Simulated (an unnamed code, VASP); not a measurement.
# Zn3P2O8 (C2/c): VASP beside the unnamed code, part 2 of 3

Aim: how closely do two programs agree when they are given the same cell, functional and k mesh? Of the first pair: The structure shown is the start of the unnamed-code relaxation below; VASP solves that cell, so the two are compared at the walk's first step.

VASP 6.6.1 and the unnamed code.

So far: Set-up; the unnamed code: relaxation, PBE.

### Step 3. VASP: single point, PBE, start cell, pair 1

Level of this step: PBE; plane waves and PAW (Zn, P, O) (VASP).

The same cell, functional, mesh and smearing now go to VASP, with its own data sets.

Lines of VASP's logs that name or quote its potential files are left out.

Contents of INCAR:

```
SYSTEM = Zn3P2O8
PREC = Accurate
ENCUT = 520
EDIFF = 1E-06
NELM = 120
ISMEAR = -1
SIGMA = 0.01
LREAL = .FALSE.
ALGO = Normal
GGA = PE
NBANDS = 112
LORBIT = 11
LWAVE = .FALSE.
LCHARG = .FALSE.
ISIF = 2
LASPH = .TRUE.
GGA_COMPAT = .FALSE.
EFERMI = MIDGAP
KPAR = 4
```

Contents of POSCAR:

```
Zn3P2O8
1.0
    4.0950260000     -2.8205220000      0.0000000000
    4.0950260000      2.8205220000      0.0000000000
   -3.8570170000      0.0000000000     14.4602640000
Zn P O
6 4 16
Direct
    0.1763119380      0.2874454712      0.9316835778
    0.2535179658      0.7464818836      0.7500000346
    0.2874456218      0.1763117874      0.4316835778
    0.7125543782      0.8236879114      0.5683164912
    0.7464820342      0.2535178152      0.2500000345
    0.8236880620      0.7125542276      0.0683164912
    0.0888936001      0.2298928814      0.6287032000
    0.9111064000      0.7701068174      0.3712968691
    0.7701069680      0.9111062494      0.8712968691
    0.2298930320      0.0888934494      0.1287032000
    0.9632683048      0.0225022250      0.1461187361
    0.3698501559      0.2122508091      0.2207232524
    0.4259585814      0.8125425453      0.0790353828
    0.0225023756      0.9632681542      0.6461187361
    0.0367316952      0.9774974738      0.8538813330
    0.2122509597      0.3698500053      0.7207232524
    0.9774976244      0.0367315446      0.3538813330
    0.5740414186      0.1874571534      0.9209646864
    0.7877490403      0.6301496935      0.2792768168
    0.3216134329      0.1104438605      0.5624164606
    0.1874573040      0.5740412680      0.4209646863
    0.6783865671      0.8895558383      0.4375836084
    0.1104440111      0.3216132823      0.0624164606
    0.8125426959      0.4259584307      0.5790353828
    0.8895559889      0.6783864165      0.9375836084
    0.6301498441      0.7877488897      0.7792768167
```

Contents of KPOINTS:

```
Automatic mesh
0
Gamma
6 6 2
0 0 0
```

PAW data sets: Zn, P and O (PBE family, release 64).

On the command line:

```sh
$ mpirun -np 4 vasp_std
```

Numbers of over 12 decimals in the logs are rounded to 6 here.

Output:

```text
[banner, memory and clock lines left out]
running    4 mpi-ranks, on    1 nodes
 distrk:  each k-point on    1 cores,    4 groups
 distr:  one band on    1 cores,    1 groups

 POSCAR found type information on POSCAR ZnP O
 POSCAR found :  3 types and      26 ions
|                                                                             |
|               ----> ADVICE to this user running VASP <----                  |
|                                                                             |
|     You have a (more or less) 'large supercell' and for larger cells it     |
|     might be more efficient to use real-space projection operators.         |
|     Therefore, try LREAL= Auto in the INCAR file.                           |
|     Mind: For very accurate calculation, you might also keep the            |
|     reciprocal projection scheme (i.e. LREAL=.FALSE.).                      |
|                                                                             |

 LDA part: xc-table for (Slater+PW92), standard interpolation
 POSCAR, INCAR and KPOINTS ok, starting setup
 FFT: planning ... GRIDC
 FFT: planning ... GRID_SOFT
 FFT: planning ... GRID
 WAVECAR not read
 entering main loop
       N       E                     dE             d eps       ncg     rms          rms(c)
DAV:   1     0.263536120537E+04    0.26354E+04   -0.86264E+04  5824   0.201E+03
DAV:   2     0.330040222692E+03   -0.23053E+04   -0.21968E+04  6272   0.565E+02
DAV:   3    -0.148138042902E+03   -0.47818E+03   -0.46729E+03  6320   0.245E+02
DAV:   4    -0.181428868978E+03   -0.33291E+02   -0.33041E+02  6816   0.727E+01
DAV:   5    -0.182146439268E+03   -0.71757E+00   -0.71501E+00  7024   0.106E+01    0.505E+01
DAV:   6    -0.156221374137E+03    0.25925E+02   -0.83317E+01  8632   0.700E+01    0.285E+01
DAV:   7    -0.157954840546E+03   -0.17335E+01   -0.29434E+01  6664   0.182E+01    0.111E+01
DAV:   8    -0.157732500640E+03    0.22234E+00   -0.40106E+00  7856   0.210E+01    0.379E+00
DAV:   9    -0.157688387549E+03    0.44113E-01   -0.84482E-01  8384   0.160E+01    0.164E+00
DAV:  10    -0.157704952507E+03   -0.16565E-01   -0.23539E-01  6752   0.180E+00    0.714E-01
DAV:  11    -0.157702740951E+03    0.22116E-02   -0.49960E-02  7272   0.364E+00    0.272E-01
DAV:  12    -0.157704518089E+03   -0.17771E-02   -0.10508E-02  8688   0.525E-01    0.100E-01
DAV:  13    -0.157704661917E+03   -0.14383E-03   -0.14850E-03  6472   0.255E-01    0.878E-02
DAV:  14    -0.157704542338E+03    0.11958E-03   -0.28035E-04  8896   0.252E-01    0.619E-02
DAV:  15    -0.157704488337E+03    0.54001E-04   -0.28217E-04  9064   0.294E-01    0.194E-02
DAV:  16    -0.157704506425E+03   -0.18087E-04   -0.19710E-04  7904   0.641E-02    0.119E-02
DAV:  17    -0.157704505368E+03    0.10571E-05   -0.11747E-05  6992   0.287E-02    0.782E-03
DAV:  18    -0.157704506282E+03   -0.91443E-06   -0.10980E-05  6896   0.264E-02    0.964E-03
DAV:  19    -0.157704505442E+03    0.84037E-06   -0.25432E-06  5136   0.335E-02
   1 F= -.15770451E+03 E0= -.15770451E+03  d E =0.000000E+00
```

From OUTCAR (step 3):

```text
ion  position               nearest neighbor table
   1  0.176  0.287  0.932-  18 1.89  25 1.96  15 1.97  23 2.01   6 2.96
   2  0.254  0.746  0.750-  16 1.90  26 1.90  15 1.99  14 1.99
   3  0.287  0.176  0.432-  21 1.89  22 1.96  17 1.97  20 2.01   4 2.96
   4  0.713  0.824  0.568-  24 1.89  20 1.96  14 1.97  22 2.01   3 2.96
   5  0.746  0.254  0.250-  19 1.90  12 1.90  11 1.99  17 1.99
   6  0.824  0.713  0.068-  13 1.89  23 1.96  11 1.97  25 2.01   1 2.96
   7  0.089  0.230  0.629-  16 1.52  24 1.52  20 1.56  14 1.56
   8  0.911  0.770  0.371-  19 1.52  21 1.52  22 1.56  17 1.56
   9  0.770  0.911  0.871-  26 1.52  18 1.52  25 1.56  15 1.56
  10  0.230  0.089  0.129-  12 1.52  13 1.52  23 1.56  11 1.56
  11  0.963  0.023  0.146-  10 1.56   6 1.97   5 1.99
  12  0.370  0.212  0.221-  10 1.52   5 1.90
  13  0.426  0.813  0.079-  10 1.52   6 1.89
  14  0.023  0.963  0.646-   7 1.56   4 1.97   2 1.99
  15  0.037  0.977  0.854-   9 1.56   1 1.97   2 1.99
  16  0.212  0.370  0.721-   7 1.52   2 1.90
  17  0.977  0.037  0.354-   8 1.56   3 1.97   5 1.99
  18  0.574  0.187  0.921-   9 1.52   1 1.89
  19  0.788  0.630  0.279-   8 1.52   5 1.90
  20  0.322  0.110  0.562-   7 1.56   4 1.96   3 2.01
  21  0.187  0.574  0.421-   8 1.52   3 1.89
  22  0.678  0.890  0.438-   8 1.56   3 1.96   4 2.01
  23  0.110  0.322  0.062-  10 1.56   6 1.96   1 2.01
  24  0.813  0.426  0.579-   7 1.52   4 1.89
  25  0.890  0.678  0.938-   9 1.56   1 1.96   6 2.01
  26  0.630  0.788  0.779-   9 1.52   2 1.90

  LATTYP: Found a base centered monoclinic cell.
 ALAT       =     8.1900520000
 B/A-ratio  =     0.6887677880
 C/A-ratio  =     1.8273170383
 COS(beta)  =    -0.2577217016

 Subroutine GETGRP returns: Found  4 space group operations
 (whereof  2 operations were pure point group operations)

The static configuration has the point symmetry S_2 .
 The point group associated with its full space group is C_2h.

 Found     26 irreducible k-points:

   k-points           NKPTS =     26   k-points in BZ     NKDIM =     26   number of bands    NBANDS=    112

   dimension x,y,z NGX =    40 NGY =   40 NGZ =  112
   dimension x,y,z NGXF=    80 NGYF=   80 NGZF=  224

   ENCUT  =  520.0 eV  38.22 Ry    6.18 a.u.   9.25  9.25 27.83*2*pi/ulx,y,z

   NELECT =     188.0000    total number of electrons

 k-points in reciprocal lattice and weights: Automatic mesh
   0.00000000  0.00000000  0.00000000       0.014
   0.16666667  0.00000000 -0.00000000       0.056
   0.33333333  0.00000000  0.00000000       0.056
   0.50000000  0.00000000 -0.00000000       0.028
   0.16666667  0.16666667  0.00000000       0.028
   0.33333333  0.16666667 -0.00000000       0.056
   0.50000000  0.16666667  0.00000000       0.056
  -0.33333333  0.16666667 -0.00000000       0.056
  -0.16666667  0.16666667  0.00000000       0.028
[...]
-0.33333333  0.33333333  0.50000000       0.028
   0.50000000  0.50000000  0.50000000       0.014

 average (electrostatic) potential at core
       1 -36.1921       2 -36.0175       3 -36.1921       4 -36.1921       5 -36.0175
       6 -36.1921       7 -88.2892       8 -88.2892       9 -88.2892      10 -88.2892
      11 -73.9008      12 -73.1603      13 -73.2693      14 -73.9008      15 -73.9008
      16 -73.1603      17 -73.9008      18 -73.2693      19 -73.1603      20 -73.7808
      21 -73.2693      22 -73.7808      23 -73.7808      24 -73.2693      25 -73.7808
      26 -73.1603

 E-fermi :   2.3745

 k-point     1 :       0.0000    0.0000    0.0000
  band No.  band energies     occupation
    ...
     90      -0.0267      2.00000
     91      -0.0017      2.00000
     92       0.2294      2.00000
     93       0.3790      2.00000
     94       0.5499      2.00000
     95       4.1990      0.00000
     96       5.3362      0.00000
     97       5.4117      0.00000
     98       6.7592      0.00000
     99       7.9895      0.00000
    ...

 k-point     2 :       0.1667    0.0000   -0.0000
  band No.  band energies     occupation
    ...
     90      -0.0468      2.00000
     91       0.0684      2.00000
     92       0.2034      2.00000
     93       0.3178      2.00000
     94       0.4908      2.00000
     95       4.6117      0.00000
     96       5.4914      0.00000
     97       5.7855      0.00000
     98       6.9360      0.00000
     99       7.7936      0.00000
    ...

 k-point     3 :       0.3333    0.0000    0.0000
  band No.  band energies     occupation
    ...
     90       0.0658      2.00000
     91       0.0996      2.00000
     92       0.2558      2.00000
     93       0.2852      2.00000
     94       0.4128      2.00000
     95       5.5398      0.00000
     96       6.0136      0.00000
     97       6.5312      0.00000
     98       7.1158      0.00000
     99       7.5702      0.00000
    ...

  Total       12.6478913     12.9712489     13.2954047      0.0000000      0.0000000      0.4181192
  in kB       60.6647392     62.2157016     63.7704925      0.0000000      0.0000000      2.0054801
  external PRESSURE =      62.2169778 kB  Pullay stress =       0.0000000 kB

  energy-cutoff  :      520.00
  volume of cell :      334.04
      direct lattice vectors                 reciprocal lattice vectors
     4.095026000 -2.820522000  0.000000000     0.122099347 -0.177272150  0.032567819
     4.095026000  2.820522000  0.000000000     0.122099347  0.177272150  0.032567819
    -3.857017000  0.000000000 14.460264000     0.000000000  0.000000000  0.069155031

 POSITION                                       TOTAL-FORCE (eV/Angst)
 -----------------------------------------------------------------------------------
     -1.69442      0.31345     13.47239         0.049000     -0.039101     -0.046848
      1.20226      1.39042     10.84520         0.000000     -0.087212      0.000000
      0.23409     -0.31346      6.24226         0.049000      0.039101     -0.046848
      4.09895      0.31345      8.21801        -0.049000     -0.039101      0.046848
      3.13077     -1.39042      3.61507         0.000000      0.087212      0.000000
      6.02745     -0.31346      0.98787        -0.049000      0.039101      0.046848
     -1.11948      0.39769      9.09121         0.071280      0.047416      0.024150
      5.45251     -0.39769      5.36905        -0.071280     -0.047416     -0.024150
      3.52401      0.39769     12.59918        -0.071280      0.047416     -0.024150
      0.80903     -0.39769      1.86108         0.071280     -0.047416      0.024150
      3.47317     -2.65345      2.11292        -0.377689      0.129389      0.088777
      1.53239     -0.44451      3.19172         0.147524      0.098557      0.573215
      4.76685      1.09037      1.14287        -0.232626     -0.455218     -0.319290
      1.54467      2.65345      9.34305        -0.377689     -0.129389      0.088777
      0.85986      2.65345     12.34735         0.377689     -0.129389     -0.088777
     -0.39612      0.44451     10.42185         0.147524     -0.098557      0.573215
      2.78837     -2.65345      5.11722         0.377689      0.129389     -0.088777
     -0.43382     -1.09037     13.31739         0.232626      0.455218      0.319290
      4.72916     -0.44451      4.03842        -0.147524      0.098557     -0.573215
     -0.39996     -0.59561      8.13269         0.216063     -0.266865     -0.249513
      1.49469      1.09037      6.08726         0.232626     -0.455218      0.319290
      4.73300      0.59561      6.32757        -0.216063      0.266865      0.249513
      1.52854      0.59561      0.90256         0.216063      0.266865     -0.249513
      2.83834     -1.09037      8.37300        -0.232626      0.455218     -0.319290
      2.80449     -0.59561     13.55771        -0.216063     -0.266865      0.249513
      2.80065      0.44451     11.26855        -0.147524     -0.098557     -0.573215
 -----------------------------------------------------------------------------------
    total drift:                                0.010482      0.003404     -0.004959

  FREE ENERGIE OF THE ION-ELECTRON SYSTEM (eV)
  ---------------------------------------------------
  free  energy   TOTEN  =      -157.7045054417 eV

  energy  without entropy=     -157.7045054417  energy(sigma->0) =     -157.70450544

 total charge
# of ion       s       p       d       tot
------------------------------------------
    1        0.414   0.456   9.917  10.787
    2        0.420   0.476   9.921  10.817
    3        0.414   0.456   9.917  10.787
    4        0.414   0.456   9.917  10.787
    5        0.420   0.476   9.921  10.817
    6        0.414   0.456   9.917  10.787
    7        0.916   1.532   0.000   2.448
    8        0.916   1.532   0.000   2.448
    9        0.916   1.532   0.000   2.448
   10        0.916   1.532   0.000   2.448
   11        1.553   3.616   0.000   5.169
   12        1.562   3.607   0.000   5.169
   13        1.561   3.606   0.000   5.167
   14        1.553   3.616   0.000   5.169
   15        1.553   3.616   0.000   5.169
   16        1.562   3.607   0.000   5.169
   17        1.553   3.616   0.000   5.169
   18        1.561   3.606   0.000   5.167
   19        1.562   3.607   0.000   5.169
   20        1.553   3.620   0.000   5.174
   21        1.561   3.606   0.000   5.167
   22        1.553   3.620   0.000   5.174
   23        1.553   3.620   0.000   5.174
   24        1.561   3.606   0.000   5.167
   25        1.553   3.620   0.000   5.174
   26        1.562   3.607   0.000   5.169
--------------------------------------------------
tot         31.079  66.704  59.510 157.293

[... 3 further parts left out ...]
```

The run ends at a pressure of 6.22 GPa, with forces up to 0.60 eV/Å.

### Step 4. Differences

Known differences besides the potentials themselves: the cutoff is 420 eV in the unnamed code and 520 eV in VASP. Total energies have different zeros and are not compared.

Forces on 10 of the 26 atoms, those with the largest forces and the largest differences (eV/Å; atoms numbered as in POSCAR):

```tsv
atom	unnamed code x, y, z	VASP x, y, z
O12	0.244, 0.067, 0.669	0.148, 0.099, 0.573
O13	-0.199, -0.591, -0.372	-0.233, -0.455, -0.319
O16	0.244, -0.067, 0.669	0.148, -0.099, 0.573
O18	0.199, 0.591, 0.372	0.233, 0.455, 0.319
O19	-0.244, 0.067, -0.669	-0.148, 0.099, -0.573
O21	0.199, -0.591, 0.372	0.233, -0.455, 0.319
O22	-0.284, 0.368, 0.339	-0.216, 0.267, 0.250
O23	0.284, 0.368, -0.339	0.216, 0.267, -0.250
O24	-0.199, 0.591, -0.372	-0.233, 0.455, -0.319
O25	-0.284, -0.368, 0.339	-0.216, -0.267, 0.250
```

The forces differ by 65 meV/Å r.m.s., which is 27.4 % of the r.m.s. force of 0.236 eV/Å (both taken over all components).

### Step 5. The unnamed code: relaxation, PBE

This run makes the geometry at which the two programs are then compared. The cell compared in this pair holds 357.29 Å³, against 334.04 Å³ for the pair before.

The structure compared here is the end of the unnamed-code relaxation.

This is the run of step 2 again, met here at its other cell.

(Part 2 of 3 ends here.)

[Lines on the potential files, build, host, timing and source positions are cut from VASP's logs without a mark.]

[Logs are printed without paths, hosts, clocks, repeated set-up lines and the standing remarks that a program may print on its own settings, such as how far it seeks lower states.]

[Hosts, paths, dates, database ids (printed as entryN), source tags and the programs' standing remarks are cut or masked in the printed files.]

[VASP runs that did not converge can be left out without a line of their own.]
